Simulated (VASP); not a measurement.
# SbAs (P1) in VASP: single point with PBEsol

Aim: the single point of SbAs with PBEsol.

All numbers are computed with VASP 6.6.1; they aren't measurements. Logs are shortened: lines on timing, memory, paths and dates and some standing lists are left out, and cuts for length are marked.

**1. The cell of the first run**

The typed cell holds 2 atoms: a = 4.295 Å, b = 4.295 Å, c = 4.295 Å, α = 55.88°, β = 55.88°, γ = 55.88°.

**2. Single point, PBEsol (atom 2 (As) moved by (-0.300, -0.600) A along x and y)**

INCAR

```
PREC     = Accurate       # precision mode
ENCUT    = 520            # plane-wave cutoff, eV
EDIFF    = 1E-6           # SCF threshold, eV
ISMEAR   = 0              # smearing method
SIGMA    = 0.15           # smearing width, eV
LREAL    = False          # projectors in reciprocal space
LASPH    = True           # aspherical terms in the spheres
NELM     = 80             # most SCF steps
ALGO     = Normal         # electronic algorithm
ISIF     = 2              # what is computed and relaxed
LWAVE    = False          # write WAVECAR
LCHARG   = False          # write CHGCAR
GGA      = PS             # functional
NBANDS   = 12             # bands
```

KPOINTS

```
Automatic mesh
0
Gamma
  12 12 12
```

POSCAR

```
SbAs
1.0
    2.0127488605      1.1620610964      3.6123300000
   -2.0127488605      1.1620610964      3.6123300000
    0.0000000000     -2.3241221929      3.6123300000
Sb As
1 1
Direct
    0.5000000000      0.5000000000      0.5000000000
   -0.1605789411     -0.0115290493      0.1721079904
```

Potentials or basis: VASP PAW PBE potentials, release 64 (Sb, As).

The run is started by

```bash
$ cat potpaw_PBE.64/Sb/POTCAR potpaw_PBE.64/As/POTCAR > POTCAR
$ mpirun -np 1 vasp_std > vasp.out
```

OUTCAR:

```text
PREC = Accurate
   ENCUT = 520
   EDIFF = 1E-6
   ISMEAR = 0
   LREAL = False
   LASPH = True
   NELM = 80
   ISIF = 2
   GGA = PS

 ion  position               nearest neighbor table
   1  0.500  0.500  0.500-   2 2.51   2 2.55   2 2.99   2 3.05
   2  0.839  0.988  0.172-   1 2.51   1 2.55   1 2.99   1 3.05

  LATTYP: Found a trigonal (rhomboedric) cell.
 ALAT       =     4.2954012614
 COS(alpha) =     0.5608613182

  Lattice vectors:

 A1 = (   2.0127488605,   1.1620610964,   3.6123300000)
 A2 = (  -2.0127488605,   1.1620610964,   3.6123300000)
 A3 = (   0.0000000000,  -2.3241221929,   3.6123300000)

Analysis of symmetry for initial positions (statically):
=====================================================================
 Subroutine PRICEL returns:
 Original cell was already a primitive cell.

 Routine SETGRP: Setting up the symmetry group for a
 trigonal (rhombohedral) supercell.

 Subroutine GETGRP returns: Found  1 space group operations
 (whereof  1 operations were pure point group operations)
 out of a pool of 12 trial point group operations.

The static configuration has the point symmetry C_1 .

Analysis of symmetry for dynamics (positions and initial velocities):
=====================================================================
 Subroutine PRICEL returns:
 Original cell was already a primitive cell.

 Routine SETGRP: Setting up the symmetry group for a
 trigonal (rhombohedral) supercell.

 Subroutine GETGRP returns: Found  1 space group operations
 (whereof  1 operations were pure point group operations)
 out of a pool of 12 trial point group operations.

The dynamic configuration has the point symmetry C_1 .

 Subroutine INISYM returns: Found  1 space group operations
 (whereof  1 operations are pure point group operations),
 and found     1 'primitive' translations

----------------------------------------------------------------------------------------

                                     Primitive cell

  volume of cell :      50.6941

  direct lattice vectors                    reciprocal lattice vectors
     2.012748860  1.162061096  3.612330000     0.248416486  0.143423325  0.092276545
    -2.012748860  1.162061096  3.612330000    -0.248416486  0.143423325  0.092276545
     0.000000000 -2.324122193  3.612330000     0.000000000 -0.286846651  0.092276545

  length of vectors
     4.295401261  4.295401261  4.295401261     0.301323683  0.301323683  0.301323683

  position of ions in fractional coordinates (direct lattice)
     0.500000000  0.500000000  0.500000000
     0.839421059  0.988470951  0.172107990

  ion indices of the primitive-cell ions
   primitive index   ion index
                 1           1
                 2           2

----------------------------------------------------------------------------------------

 KPOINTS: Automatic mesh

Automatic generation of k-mesh.
 Grid dimensions read from file:
 generate k-points for:   12   12   12

 Generating k-lattice:

  Cartesian coordinates                     Fractional coordinates (reciprocal lattice)
     0.020701374  0.011951944  0.007689712     0.083333333  0.000000000  0.000000000
    -0.020701374  0.011951944  0.007689712     0.000000000  0.083333333  0.000000000
     0.000000000 -0.023903888  0.007689712     0.000000000  0.000000000  0.083333333

  Length of vectors
     0.025110307  0.025110307  0.025110307

  Shift w.r.t. Gamma in fractional coordinates (k-lattice)
     0.000000000  0.000000000  0.000000000

 Subroutine IBZKPT returns following result:
 ===========================================

 Found    868 irreducible k-points:

 Following reciprocal coordinates:
            Coordinates               Weight
  0.000000  0.000000  0.000000      1.000000
  0.083333 -0.000000  0.000000      2.000000
 -0.000000  0.083333  0.000000      2.000000
  0.000000  0.000000  0.083333      2.000000
  0.166667  0.000000  0.000000      2.000000
  0.000000  0.166667  0.000000      2.000000
[... 16 lines left out ...]
  0.166667  0.083333 -0.000000      2.000000
 -0.166667 -0.000000 -0.083333      2.000000
 [... further k-points ...]
   k-points           NKPTS =    868   k-points in BZ     NKDIM =    868   number of bands    NBANDS=     12
   number of dos      NEDOS =    301   number of ions     NIONS =      2
   total plane-waves  NPLWV =  32768
   dimension x,y,z NGX =    32 NGY =   32 NGZ =   32
   dimension x,y,z NGXF=    64 NGYF=   64 NGZF=   64
   ions per type =               1   1
   NGX,Y,Z   is equivalent  to a cutoff of  12.39, 12.39, 12.39 a.u.
   NGXF,Y,Z  is equivalent  to a cutoff of  24.77, 24.77, 24.77 a.u.
 SYSTEM =  unknown system
   PREC   = accura    normal or accurate (medium, high low for compatibility)
   ISTART =      0    job   : 0-new  1-cont  2-samecut
   ICHARG =      2    charge: 1-file 2-atom 10-const
   ISPIN  =      1    spin polarized calculation?
   LNONCOLLINEAR =      F non collinear calculations
   LSORBIT =      F    spin-orbit coupling
   LASPH  =      T    aspherical Exc in radial PAW
   ENCUT  =  520.0 eV  38.22 Ry    6.18 a.u.   7.99  7.99  7.99*2*pi/ulx,y,z
   NELM   =     80;   NELMIN=  2; NELMDL= -5     # of ELM steps
   EDIFF  = 0.1E-05   stopping-criterion for ELM
   LREAL  =      F    real-space projection
   EDIFFG = 0.1E-04   stopping-criterion for IOM
   NSW    =      0    number of steps for IOM
   IBRION =     -1    ionic relax: 0-MD 1-quasi-New 2-CG
   NFREE  =      0    steps in history (QN), initial steepest desc. (CG)
   ISIF   =      2    stress and relaxation
   ISYM   =      2    0-nonsym 1-usesym 2-fastsym
   POTIM  = 0.5000    time-step for ionic-motion
   TEBEG  =    0.0;   TEEND  =   0.0 temperature during run
   PSTRESS=    0.0 pullay stress
   NELECT =      10.0000    total number of electrons
   NUPDOWN=      -1.0000    fix difference up-down
   EMIN   =  10.00;   EMAX   =-10.00  energy-range for DOS
   EFERMI =   0.00;   METHOD = LEGACY
   ISMEAR =     0;   SIGMA  =   0.15  broadening in eV -4-tet -1-fermi 0-gaus
   EFERMI_NEDOS =   21; number of points for ismear=-14 and -15
   IALGO  =     38    algorithm
   IMIX   =      4    mixing-type and parameters
     AMIX     =   0.40;   BMIX     =  1.00
     AMIX_MAG =   1.60;   BMIX_MAG =  1.00
  volume/ion in A,a.u.               =      25.35       171.05
  Fermi-wavevector in a.u.,A,eV,Ry     =   0.952992  1.800893 12.356717  0.908193
  Thomas-Fermi vector in A             =   2.081606
   LORBIT       =      0    0 simple, 1 ext, 2 COOP (PROOUT), +10 PAW based schemes
   GGA     = PS    functional components
   LHFCALC =     F    Hartree Fock is set to
   AEXX    =    0.0000 exact exchange contribution
   IVDW    =     0    specifies the selected vdW correction
   LEPSILON=     F    determine dielectric tensor
   LRPA    =     F    only Hartree local field effects (RPA)
 non-spin polarized calculation
 Gauss-broadening in eV      SIGMA  =   0.15
  energy-cutoff  :      520.00
  volume of cell :       50.69
 maximum number of plane-waves:      1394
   NGX = 15   NGY = 15   NGZ = 15

 number of electron      10.0000000 magnetization

 Free energy of the ion-electron system (eV)
  ---------------------------------------------------
  ext. energy  EPLUGINS =         0.00000000
  ---------------------------------------------------
  free energy    TOTEN  =        -9.17566975 eV

  energy without entropy =       -9.16981115  energy(sigma->0) =       -9.17274045

 E-fermi :   6.2604     XC(G=0):  -9.9344

 val. band max:        6.2571960556   @ k =  -0.4167   0.4167   0.3333
 cond. band min:       6.2605808421   @ k =  -0.1667   0.5000   0.1667
 fundamental gap:      0.0033847865
 Fermi energy:         6.2603963674

 k-point     1 :       0.0000    0.0000    0.0000
  band No.  band energies     occupation
      1      -7.5478      2.00000
      2       1.4522      2.00000
      3       2.9092      2.00000
      4       5.2770      2.00000
      5       5.4766      2.00000
      6       7.9790      0.00000
      7       8.1363      0.00000
      8      10.8396      0.00000
      9      11.2567      0.00000
     10      13.5761      0.00000
     11      13.6106      0.00000
     12      13.9393      0.00000

 k-point     2 :       0.0833   -0.0000    0.0000
  band No.  band energies     occupation
      1      -7.4749      2.00000
      2       1.1794      2.00000
      3       2.9331      2.00000
      4       5.2360      2.00000
      5       5.3965      2.00000
      6       7.8706      0.00000
      7       8.2068      0.00000
      8      10.5556      0.00000
      9      11.3493      0.00000
     10      12.7020      0.00000
     11      13.3465      0.00000
     12      14.4712      0.00000

 k-point     3 :      -0.0000    0.0833    0.0000
  band No.  band energies     occupation
      1      -7.4638      2.00000
      2       0.9399      2.00000
      3       3.2187      2.00000
      4       5.2253      2.00000
      5       5.3828      2.00000
      6       7.9322      0.00000
      7       8.1681      0.00000
      8      10.5533      0.00000
      9      11.3948      0.00000
     10      12.8136      0.00000
     11      13.3234      0.00000
     12      14.2006      0.00000

 k-point     4 :       0.0000    0.0000    0.0833
  band No.  band energies     occupation
      1      -7.4763      2.00000
      2       1.2012      2.00000
      3       2.9234      2.00000
      4       5.2574      2.00000
      5       5.3516      2.00000
      6       7.9265      0.00000
      7       8.1582      0.00000
      8      10.4859      0.00000
      9      11.3972      0.00000
     10      12.7719      0.00000
     11      13.3087      0.00000
     12      14.5012      0.00000

 k-point     5 :       0.1667    0.0000    0.0000
  band No.  band energies     occupation
      1      -7.2612      2.00000
      2       0.4898      2.00000
      3       2.9486      2.00000
      4       5.0656      2.00000
      5       5.2998      2.00000
      6       7.6072      0.00000
      7       8.2727      0.00000
      8       9.8683      0.00000
      9      11.7326      0.00000
     10      12.0863      0.00000
     11      13.3443      0.00000
     12      15.6329      0.00000
[... 228 lines left out ...]
      1      -7.4515      2.00000
      2       1.0663      2.00000
      3       2.8602      2.00000
      4       5.0730      2.00000
      5       5.7738      2.00000
      6       7.7272      0.00000
      7       8.0424      0.00000
      8      10.9101      0.00000
      9      11.5880      0.00000
     10      12.7566      0.00000
     11      13.1210      0.00000
     12      14.4748      0.00000

 k-point    22 :       0.0000    0.0833    0.0833
  band No.  band energies     occupation
      1      -7.4455      2.00000
      2       0.8426      2.00000
      3       3.2582      2.00000
      4       5.0383      2.00000
      5       5.5605      2.00000
      6       7.9492      0.00000
      7       8.1527      0.00000
      8      10.3880      0.00000
      9      11.3339      0.00000
     10      13.1353      0.00000
     11      13.4198      0.00000
     12      14.5383      0.00000

 k-point    23 :       0.1667    0.0833   -0.0000
  band No.  band energies     occupation
      1      -7.2825      2.00000
      2       0.3869      2.00000
      3       3.1467      2.00000
      4       4.8058      2.00000
      5       5.6277      2.00000
      6       7.5687      0.00000
      7       8.4260      0.00000
      8       9.9530      0.00000
      9      11.3451      0.00000
     10      12.8215      0.00000
     11      13.6383      0.00000
     12      15.0104      0.00000

 k-point    24 :      -0.1667   -0.0000   -0.0833
  band No.  band energies     occupation
      1      -7.2843      2.00000
      2       0.5552      2.00000
      3       2.7707      2.00000
      4       4.6974      2.00000
      5       6.1144      1.83139
      6       7.4071      0.00000
      7       8.0077      0.00000
      8      10.6759      0.00000
      9      11.9365      0.00000
     10      12.3869      0.00000
     11      13.0053      0.00000
     12      15.2585      0.00000

 [... further k-points ...]

------------------------ aborting loop because EDIFF is reached ----------------------------------------

  FORCE on cell =-STRESS in cart. coord.  units (eV):
  Direction    XX          YY          ZZ          XY          YZ          ZX
  --------------------------------------------------------------------------------------
  -------------------------------------------------------------------------------------
  Total        0.9014491      2.1571933      1.1515123      0.7446053      1.2766846     -1.7442053
  in kB       28.4901396     68.1777114     36.3933416     23.5331191     40.3493903    -55.1252999
  external PRESSURE =      44.3537309 kB  Pullay stress =       0.0000000 kB

 VOLUME and BASIS-vectors are now :
 -----------------------------------------------------------------------------
  energy-cutoff  :      520.00
  volume of cell :       50.69
      direct lattice vectors                 reciprocal lattice vectors
     2.012748860  1.162061096  3.612330000     0.248416486  0.143423325  0.092276545
    -2.012748860  1.162061096  3.612330000    -0.248416486  0.143423325  0.092276545
     0.000000000 -2.324122193  3.612330000     0.000000000 -0.286846651  0.092276545

 POSITION                                       TOTAL-FORCE (eV/Angst)
 -----------------------------------------------------------------------------------
      0.00000     -0.00000      5.41850        -1.041474     -2.085574     -0.165957
     -0.30000      1.72412      7.22466         1.041474      2.085574      0.165957
 -----------------------------------------------------------------------------------
    total drift:                                0.000065      0.000148     -0.000000

  FREE ENERGIE OF THE ION-ELECTRON SYSTEM (eV)
  ---------------------------------------------------
  free  energy   TOTEN  =        -9.1756697458 eV

  energy  without entropy=       -9.1698111531  energy(sigma->0) =       -9.17274045
```

Run time: 3.2 min. Hardware: 1 thread of Intel Xeon Platinum 8488C (Sapphire Rapids), shared host; peak memory 0.66 GiB.

Results:

* Free energy: -9.1757 eV
* Pressure: 4.4 GPa
* Largest force: 2.337 eV/Å
* Band gap on the k mesh: zero (bands 5 and 6 overlap by 0.92 eV)

Forces on the atoms (eV/Å):
```
Sb  -1.041 -2.086 -0.166
As   1.041  2.086  0.166
```

Levels at points of the mesh, in eV from the Fermi level:
| k point | band 2 | band 3 | band 4 | band 5 | band 6 | band 7 | band 8 | band 9 |
| --- | --- | --- | --- | --- | --- | --- | --- | --- |
| (0.00, 0.00, 0.00) | -4.81 | -3.35 | -0.98 | -0.78 | 1.72 | 1.88 | 4.58 | 5.00 |
| (0.50, 0.00, 0.00) | -8.59 | -3.35 | -1.73 | -0.96 | -0.11 | 1.73 | 1.82 | 7.15 |
| (0.00, 0.50, 0.00) | -10.17 | -2.35 | -2.11 | -0.75 | -0.03 | 2.14 | 2.39 | 7.19 |
| (0.00, 0.00, 0.50) | -8.44 | -3.34 | -1.84 | -0.92 | -0.20 | 1.67 | 1.74 | 7.18 |
| (0.50, 0.50, 0.00) | -9.27 | -4.58 | -3.88 | -3.23 | 1.31 | 5.82 | 6.44 | 7.32 |
| (0.50, 0.00, 0.50) | -7.35 | -5.95 | -4.82 | -2.14 | 0.40 | 6.24 | 6.77 | 7.71 |
| (0.00, 0.50, 0.50) | -9.10 | -4.70 | -3.98 | -3.08 | 1.16 | 5.92 | 6.59 | 7.20 |
| (0.50, 0.50, 0.50) | -10.59 | -1.73 | -1.63 | 0.29 | 0.81 | 2.58 | 2.92 | 7.53 |

Caveat: the cell differs from its parent crystal (atom 2 (As) moved by (-0.300, -0.600) A along x and y); the cell stands under pressure; the PAW data sets were made with another functional, which shifts forces and pressure a little; spin-orbit coupling is left out, which moves the levels of the heavy elements.
